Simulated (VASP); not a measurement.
# Ca5Mg (P-6m2) in VASP: notebook, part 2 of 2

VASP 6.6.1. Earlier steps stand in the parts before.

## (5) Single point, PBEsol (strained)

The input, INCAR:

```
  ALGO = Fast
  EDIFF = 1E-7
  ENCUT = 520
  GGA = PS
  ISIF = 2
  ISMEAR = 0
  LASPH = T
  LCHARG = F
  LREAL = F
  LWAVE = F
  NBANDS = 35
  NELM = 100
  PREC = Accurate
  SIGMA = 0.1
```

The input, KPOINTS:

```
k-points
0
Gamma
  12 12 2
```

The input, POSCAR:

```
Ca5Mg
1.0
    3.9969267463      0.0000000000      0.0000000000
   -1.9984633732      3.4614400994      0.0000000000
    0.0000000000      0.0000000000     18.6817066521
Ca Mg
5 1
Direct
    0.6666666700      0.3333333300      0.8500428157
    0.0000000000      0.0000000000      0.6806075699
    0.6666666700      0.3333333300      0.5000000000
    0.0000000000      0.0000000000      0.3193924301
    0.6666666700      0.3333333300      0.1499571843
    0.0000000000      0.0000000000      0.0000000000
```

Potentials or basis: VASP PAW PBE potentials, release 64 (Ca_sv, Mg).

Started as:

```
$ cat potpaw_PBE.64/Ca_sv/POTCAR potpaw_PBE.64/Mg/POTCAR > POTCAR
$ mpirun -np 1 vasp_std > vasp.out
```

OUTCAR:

```text
EDIFF = 1E-7
   ENCUT = 520
   GGA = PS
   ISIF = 2
   ISMEAR = 0
   LASPH = T
   LREAL = F
   NELM = 100
   PREC = Accurate

 ion  position               nearest neighbor table
   1  0.667  0.333  0.850-
   2  0.000  0.000  0.681-
   3  0.667  0.333  0.500-
   4  0.000  0.000  0.319-
   5  0.667  0.333  0.150-
   6  0.000  0.000  0.000-

  LATTYP: Found a hexagonal cell.
 ALAT       =     3.9969267463
 C/A-ratio  =     4.6740177736

  Lattice vectors:

 A1 = (   3.9969267463,   0.0000000000,   0.0000000000)
 A2 = (  -1.9984633732,   3.4614400994,   0.0000000000)
 A3 = (   0.0000000000,   0.0000000000,  18.6817066521)

Analysis of symmetry for initial positions (statically):
=====================================================================
 Subroutine PRICEL returns:
 Original cell was already a primitive cell.

 Routine SETGRP: Setting up the symmetry group for a
 hexagonal supercell.

 Subroutine GETGRP returns: Found 12 space group operations
 (whereof 12 operations were pure point group operations)
 out of a pool of 24 trial point group operations.

The static configuration has the point symmetry D_3h.

Analysis of symmetry for dynamics (positions and initial velocities):
=====================================================================
 Subroutine PRICEL returns:
 Original cell was already a primitive cell.

 Routine SETGRP: Setting up the symmetry group for a
 hexagonal supercell.

 Subroutine GETGRP returns: Found 12 space group operations
 (whereof 12 operations were pure point group operations)
 out of a pool of 24 trial point group operations.

The dynamic configuration has the point symmetry D_3h.

 Subroutine INISYM returns: Found 12 space group operations
 (whereof 12 operations are pure point group operations),
 and found     1 'primitive' translations

----------------------------------------------------------------------------------------

                                     Primitive cell

  volume of cell :     258.4637

  direct lattice vectors                    reciprocal lattice vectors
     3.996926746  0.000000000  0.000000000     0.250192226  0.144448549  0.000000000
    -1.998463373  3.461440099  0.000000000     0.000000000  0.288897098  0.000000000
     0.000000000  0.000000000 18.681706652     0.000000000  0.000000000  0.053528300

  length of vectors
     3.996926746  3.996926746 18.681706652     0.288897098  0.288897098  0.053528300

  position of ions in fractional coordinates (direct lattice)
     0.666666670  0.333333330  0.850042816
     0.000000000  0.000000000  0.680607570
     0.666666670  0.333333330  0.500000000
     0.000000000  0.000000000  0.319392430
     0.666666670  0.333333330  0.149957184
     0.000000000  0.000000000  0.000000000

  ion indices of the primitive-cell ions
   primitive index   ion index
                 1           1
                 2           2
                 3           3
                 4           4
                 5           5
                 6           6

----------------------------------------------------------------------------------------

 KPOINTS: k-points

Automatic generation of k-mesh.
 Grid dimensions read from file:
 generate k-points for:   12   12    2

 Generating k-lattice:

  Cartesian coordinates                     Fractional coordinates (reciprocal lattice)
     0.020849352  0.012037379  0.000000000     0.083333333  0.000000000  0.000000000
     0.000000000  0.024074758  0.000000000     0.000000000  0.083333333  0.000000000
     0.000000000  0.000000000  0.026764150     0.000000000  0.000000000  0.500000000

  Length of vectors
     0.024074758  0.024074758  0.026764150

  Shift w.r.t. Gamma in fractional coordinates (k-lattice)
     0.000000000  0.000000000  0.000000000

 Subroutine IBZKPT returns following result:
 ===========================================

 Found     38 irreducible k-points:

 Following reciprocal coordinates:
            Coordinates               Weight
  0.000000  0.000000  0.000000      1.000000
  0.083333  0.000000  0.000000      6.000000
  0.166667  0.000000  0.000000      6.000000
  0.250000 -0.000000  0.000000      6.000000
  0.333333  0.000000  0.000000      6.000000
  0.416667  0.000000  0.000000      6.000000
[... 16 lines left out ...]
  0.250000 -0.000000  0.500000      6.000000
  0.333333  0.000000  0.500000      6.000000
 [... further k-points ...]
   k-points           NKPTS =     38   k-points in BZ     NKDIM =     38   number of bands    NBANDS=     35
   number of dos      NEDOS =    301   number of ions     NIONS =      6
   total plane-waves  NPLWV = 126000
   dimension x,y,z NGX =    30 NGY =   30 NGZ =  140
   dimension x,y,z NGXF=    60 NGYF=   60 NGZF=  280
   ions per type =               5   1
   NGX,Y,Z   is equivalent  to a cutoff of  12.48, 12.48, 12.46 a.u.
   NGXF,Y,Z  is equivalent  to a cutoff of  24.96, 24.96, 24.92 a.u.
 SYSTEM =  unknown system
   PREC   = accura    normal or accurate (medium, high low for compatibility)
   ISTART =      0    job   : 0-new  1-cont  2-samecut
   ICHARG =      2    charge: 1-file 2-atom 10-const
   ISPIN  =      1    spin polarized calculation?
   LNONCOLLINEAR =      F non collinear calculations
   LSORBIT =      F    spin-orbit coupling
   LASPH  =      T    aspherical Exc in radial PAW
   ENCUT  =  520.0 eV  38.22 Ry    6.18 a.u.   7.43  7.43 34.74*2*pi/ulx,y,z
   NELM   =    100;   NELMIN=  2; NELMDL= -5     # of ELM steps
   EDIFF  = 0.1E-06   stopping-criterion for ELM
   LREAL  =      F    real-space projection
   EDIFFG = 0.1E-05   stopping-criterion for IOM
   NSW    =      0    number of steps for IOM
   IBRION =     -1    ionic relax: 0-MD 1-quasi-New 2-CG
   NFREE  =      0    steps in history (QN), initial steepest desc. (CG)
   ISIF   =      2    stress and relaxation
   ISYM   =      2    0-nonsym 1-usesym 2-fastsym
   POTIM  = 0.5000    time-step for ionic-motion
   TEBEG  =    0.0;   TEEND  =   0.0 temperature during run
   PSTRESS=    0.0 pullay stress
   NELECT =      52.0000    total number of electrons
   NUPDOWN=      -1.0000    fix difference up-down
   EMIN   =  10.00;   EMAX   =-10.00  energy-range for DOS
   EFERMI =   0.00;   METHOD = LEGACY
   ISMEAR =     0;   SIGMA  =   0.10  broadening in eV -4-tet -1-fermi 0-gaus
   EFERMI_NEDOS =   21; number of points for ismear=-14 and -15
   IALGO  =     68    algorithm
   IMIX   =      4    mixing-type and parameters
     AMIX     =   0.40;   BMIX     =  1.00
     AMIX_MAG =   1.60;   BMIX_MAG =  1.00
  volume/ion in A,a.u.               =      43.08       290.70
  Fermi-wavevector in a.u.,A,eV,Ry     =   0.959274  1.812765 12.520176  0.920207
  Thomas-Fermi vector in A             =   2.088456
   LORBIT       =      0    0 simple, 1 ext, 2 COOP (PROOUT), +10 PAW based schemes
   GGA     = PS    functional components
   LHFCALC =     F    Hartree Fock is set to
   AEXX    =    0.0000 exact exchange contribution
   IVDW    =     0    specifies the selected vdW correction
   LEPSILON=     F    determine dielectric tensor
   LRPA    =     F    only Hartree local field effects (RPA)
 non-spin polarized calculation
 RMM-DIIS sequential band-by-band and
 Gauss-broadening in eV      SIGMA  =   0.10
  energy-cutoff  :      520.00
  volume of cell :      258.46
 maximum number of plane-waves:      7001
 NGX is ok and might be reduce to    30
   NGX = 15   NGY = 15   NGZ = 69

 number of electron      52.0000009 magnetization

 Free energy of the ion-electron system (eV)
  ---------------------------------------------------
  ext. energy  EPLUGINS =         0.00000000
  ---------------------------------------------------
  free energy    TOTEN  =       -12.02270950 eV

  energy without entropy =      -11.98400980  energy(sigma->0) =      -12.00335965

 E-fermi :   1.5757     XC(G=0):  -7.5802

 val. band max:        1.5733739087   @ k =   0.4167   0.0000   0.5000
 cond. band min:       1.5821383389   @ k =   0.3333   0.2500   0.0000
 fundamental gap:      0.0087644302
 Fermi energy:         1.5757381577

 k-point     1 :       0.0000    0.0000    0.0000
  band No.  band energies     occupation
      1     -40.5507      2.00000
      2     -40.4573      2.00000
      3     -40.4573      2.00000
      4     -40.3564      2.00000
      5     -40.3564      2.00000
      6     -21.6096      2.00000
[... 27 lines left out ...]
     34       3.7541      0.00000
     35       3.7948      0.00000
[... 843 lines left out ...]
      5     -40.3515      2.00000
      6     -21.6238      2.00000
[... 27 lines left out ...]
     34       3.1639      0.00000
     35       3.2658      0.00000

 [... further k-points ...]
[... 5 lines left out ...]
  --------------------------------------------------------------------------------------
  -------------------------------------------------------------------------------------
  Total       -3.3487966     -3.3487966     -2.7159178      0.0000000      0.0000000      0.0000000
  in kB      -20.7586829    -20.7586829    -16.8355631      0.0000000      0.0000000      0.0000000
  external PRESSURE =     -19.4509763 kB  Pullay stress =       0.0000000 kB

 VOLUME and BASIS-vectors are now :
 -----------------------------------------------------------------------------
  energy-cutoff  :      520.00
  volume of cell :      258.46
      direct lattice vectors                 reciprocal lattice vectors
     3.996926746  0.000000000  0.000000000     0.250192226  0.144448549  0.000000000
    -1.998463373  3.461440099  0.000000000     0.000000000  0.288897098  0.000000000
     0.000000000  0.000000000 18.681706652     0.000000000  0.000000000  0.053528300

 POSITION                                       TOTAL-FORCE (eV/Angst)
 -----------------------------------------------------------------------------------
      1.99846      1.15381     15.88025        -0.000000      0.000000      0.163337
      0.00000      0.00000     12.71491         0.000000     -0.000000     -0.151044
      1.99846      1.15381      9.34085        -0.000000     -0.000000      0.000000
      0.00000      0.00000      5.96680         0.000000     -0.000000      0.151044
      1.99846      1.15381      2.80146        -0.000000     -0.000000     -0.163337
      0.00000      0.00000      0.00000         0.000000     -0.000000      0.000000
 -----------------------------------------------------------------------------------
    total drift:                               -0.000056      0.000032      0.000000

  FREE ENERGIE OF THE ION-ELECTRON SYSTEM (eV)
  ---------------------------------------------------
  free  energy   TOTEN  =       -12.0227095023 eV

  energy  without entropy=      -11.9840097988  energy(sigma->0) =      -12.00335965
```

stdout:

```text
POSCAR found type information on POSCAR CaMg
 POSCAR found :  2 types and       6 ions
[... 40 lines left out ...]
 num prob  num prob  num prob  num prob  num prob  num prob  num prob  num prob  num prob  num prob  num prob  num prob  num prob  num prob  num prob  num prob  num prob  num prob  num prob  num prob  num prob  num prob  num prob  num prob  num prob  num prob  num prob  num prob  num prob  num prob  num prob  num prob  num prob  num prob  num prob  num prob  num prob  num prob  num prob  num prob  num prob  num prob  num prob  num prob  num prob  num prob  num prob  num prob  num prob  num prob  num prob WARNING in EDDRMM: call to ZHEGV failed, returncode =   6  3     24
 num prob  num prob  num prob  num prob  num prob  num prob  num prob  num prob  num prob  num prob  num prob  num prob  num prob  num prob  num prob  num prob  num prob  num prob  num prob  num prob  num prob RMM:  29    -0.120227095023E+02    0.92916E-07   -0.33038E-07  1873   0.110E-03
```

Run time: 8.7 min. Hardware: 1 thread of Intel Xeon 6975P-C (Granite Rapids), shared host; peak memory 0.52 GiB.

What came out:

* Free energy: -12.0227 eV
* Pressure: -1.9 GPa
* Largest force: 0.163 eV/Å
* Band gap on the k mesh: zero (bands 26 and 27 overlap by 0.36 eV)

Forces in eV/Å, atoms in the order of the input:
```
Ca   0.000  0.000  0.163
Ca   0.000  0.000 -0.151
Ca   0.000  0.000  0.000
Ca   0.000  0.000  0.151
Ca   0.000  0.000 -0.163
Mg   0.000  0.000  0.000
```

Levels at points of the mesh, in eV from the Fermi level:
```tsv
k point	band 22	band 23	band 24	band 25	band 26	band 27	band 28	band 29	band 30	band 31
(0.00, 0.00, 0.00)	-3.67	-3.54	-2.37	-2.29	-0.84	-0.18	0.97	1.13	1.99	2.00
(0.50, 0.00, 0.00)	-1.23	-0.93	-0.85	-0.65	-0.57	-0.04	0.05	0.18	0.21	0.57
(0.00, 0.00, 0.50)	-3.82	-3.14	-3.00	-1.57	-1.40	0.35	0.42	1.48	1.74	2.13
(0.50, 0.00, 0.50)	-1.22	-1.03	-0.71	-0.66	-0.57	-0.10	-0.03	0.19	0.29	0.59
```

Caveat: the cell differs from its parent crystal (strained); the PAW data sets were made with another functional, which shifts forces and pressure a little.

## (6) Overview

| cell | further INCAR settings | gap on the mesh (eV) | pressure (GPa) | largest force (eV/Å) |
| --- | --- | --- | --- | --- |
| a = 3.694, b = 3.694, c = 18.075 Å, angles 90.0, 90.0, 120.0°, 6 atoms, atomic positions A | ALGO = Fast; EDIFF = 1e-06; NBANDS = 35 | none | 1.5 | 0.45 |
| a = 3.763, b = 3.763, c = 17.575 Å, angles 90.0, 90.0, 120.0°, 6 atoms, atomic positions B | ALGO = Fast; EDIFF = 1e-06; NBANDS = 35 | none | 1.2 | 0.63 |
| a = 3.946, b = 3.946, c = 18.164 Å, angles 90.0, 90.0, 120.0°, 6 atoms, atomic positions C | ALGO = Fast; EDIFF = 1e-06; NBANDS = 35 | none | -1.2 | 0.31 |
| a = 3.997, b = 3.997, c = 18.682 Å, angles 90.0, 90.0, 120.0°, 6 atoms, atomic positions D | ALGO = Fast; EDIFF = 1e-07; NBANDS = 35 | none | -1.9 | 0.16 |

Alike in all rows: task single point; level PBEsol; potentials or basis VASP PAW PBE potentials, release 64 (Ca_sv, Mg); no spin polarisation; k mesh 12 × 12 × 2; cutoff (eV) 520; smearing gaussian 0.1 eV.

Caveats: the PAW data sets were made with another functional, which shifts forces and pressure a little.

Total energies depend on the potentials used, so only differences within one code and one set of settings carry meaning.
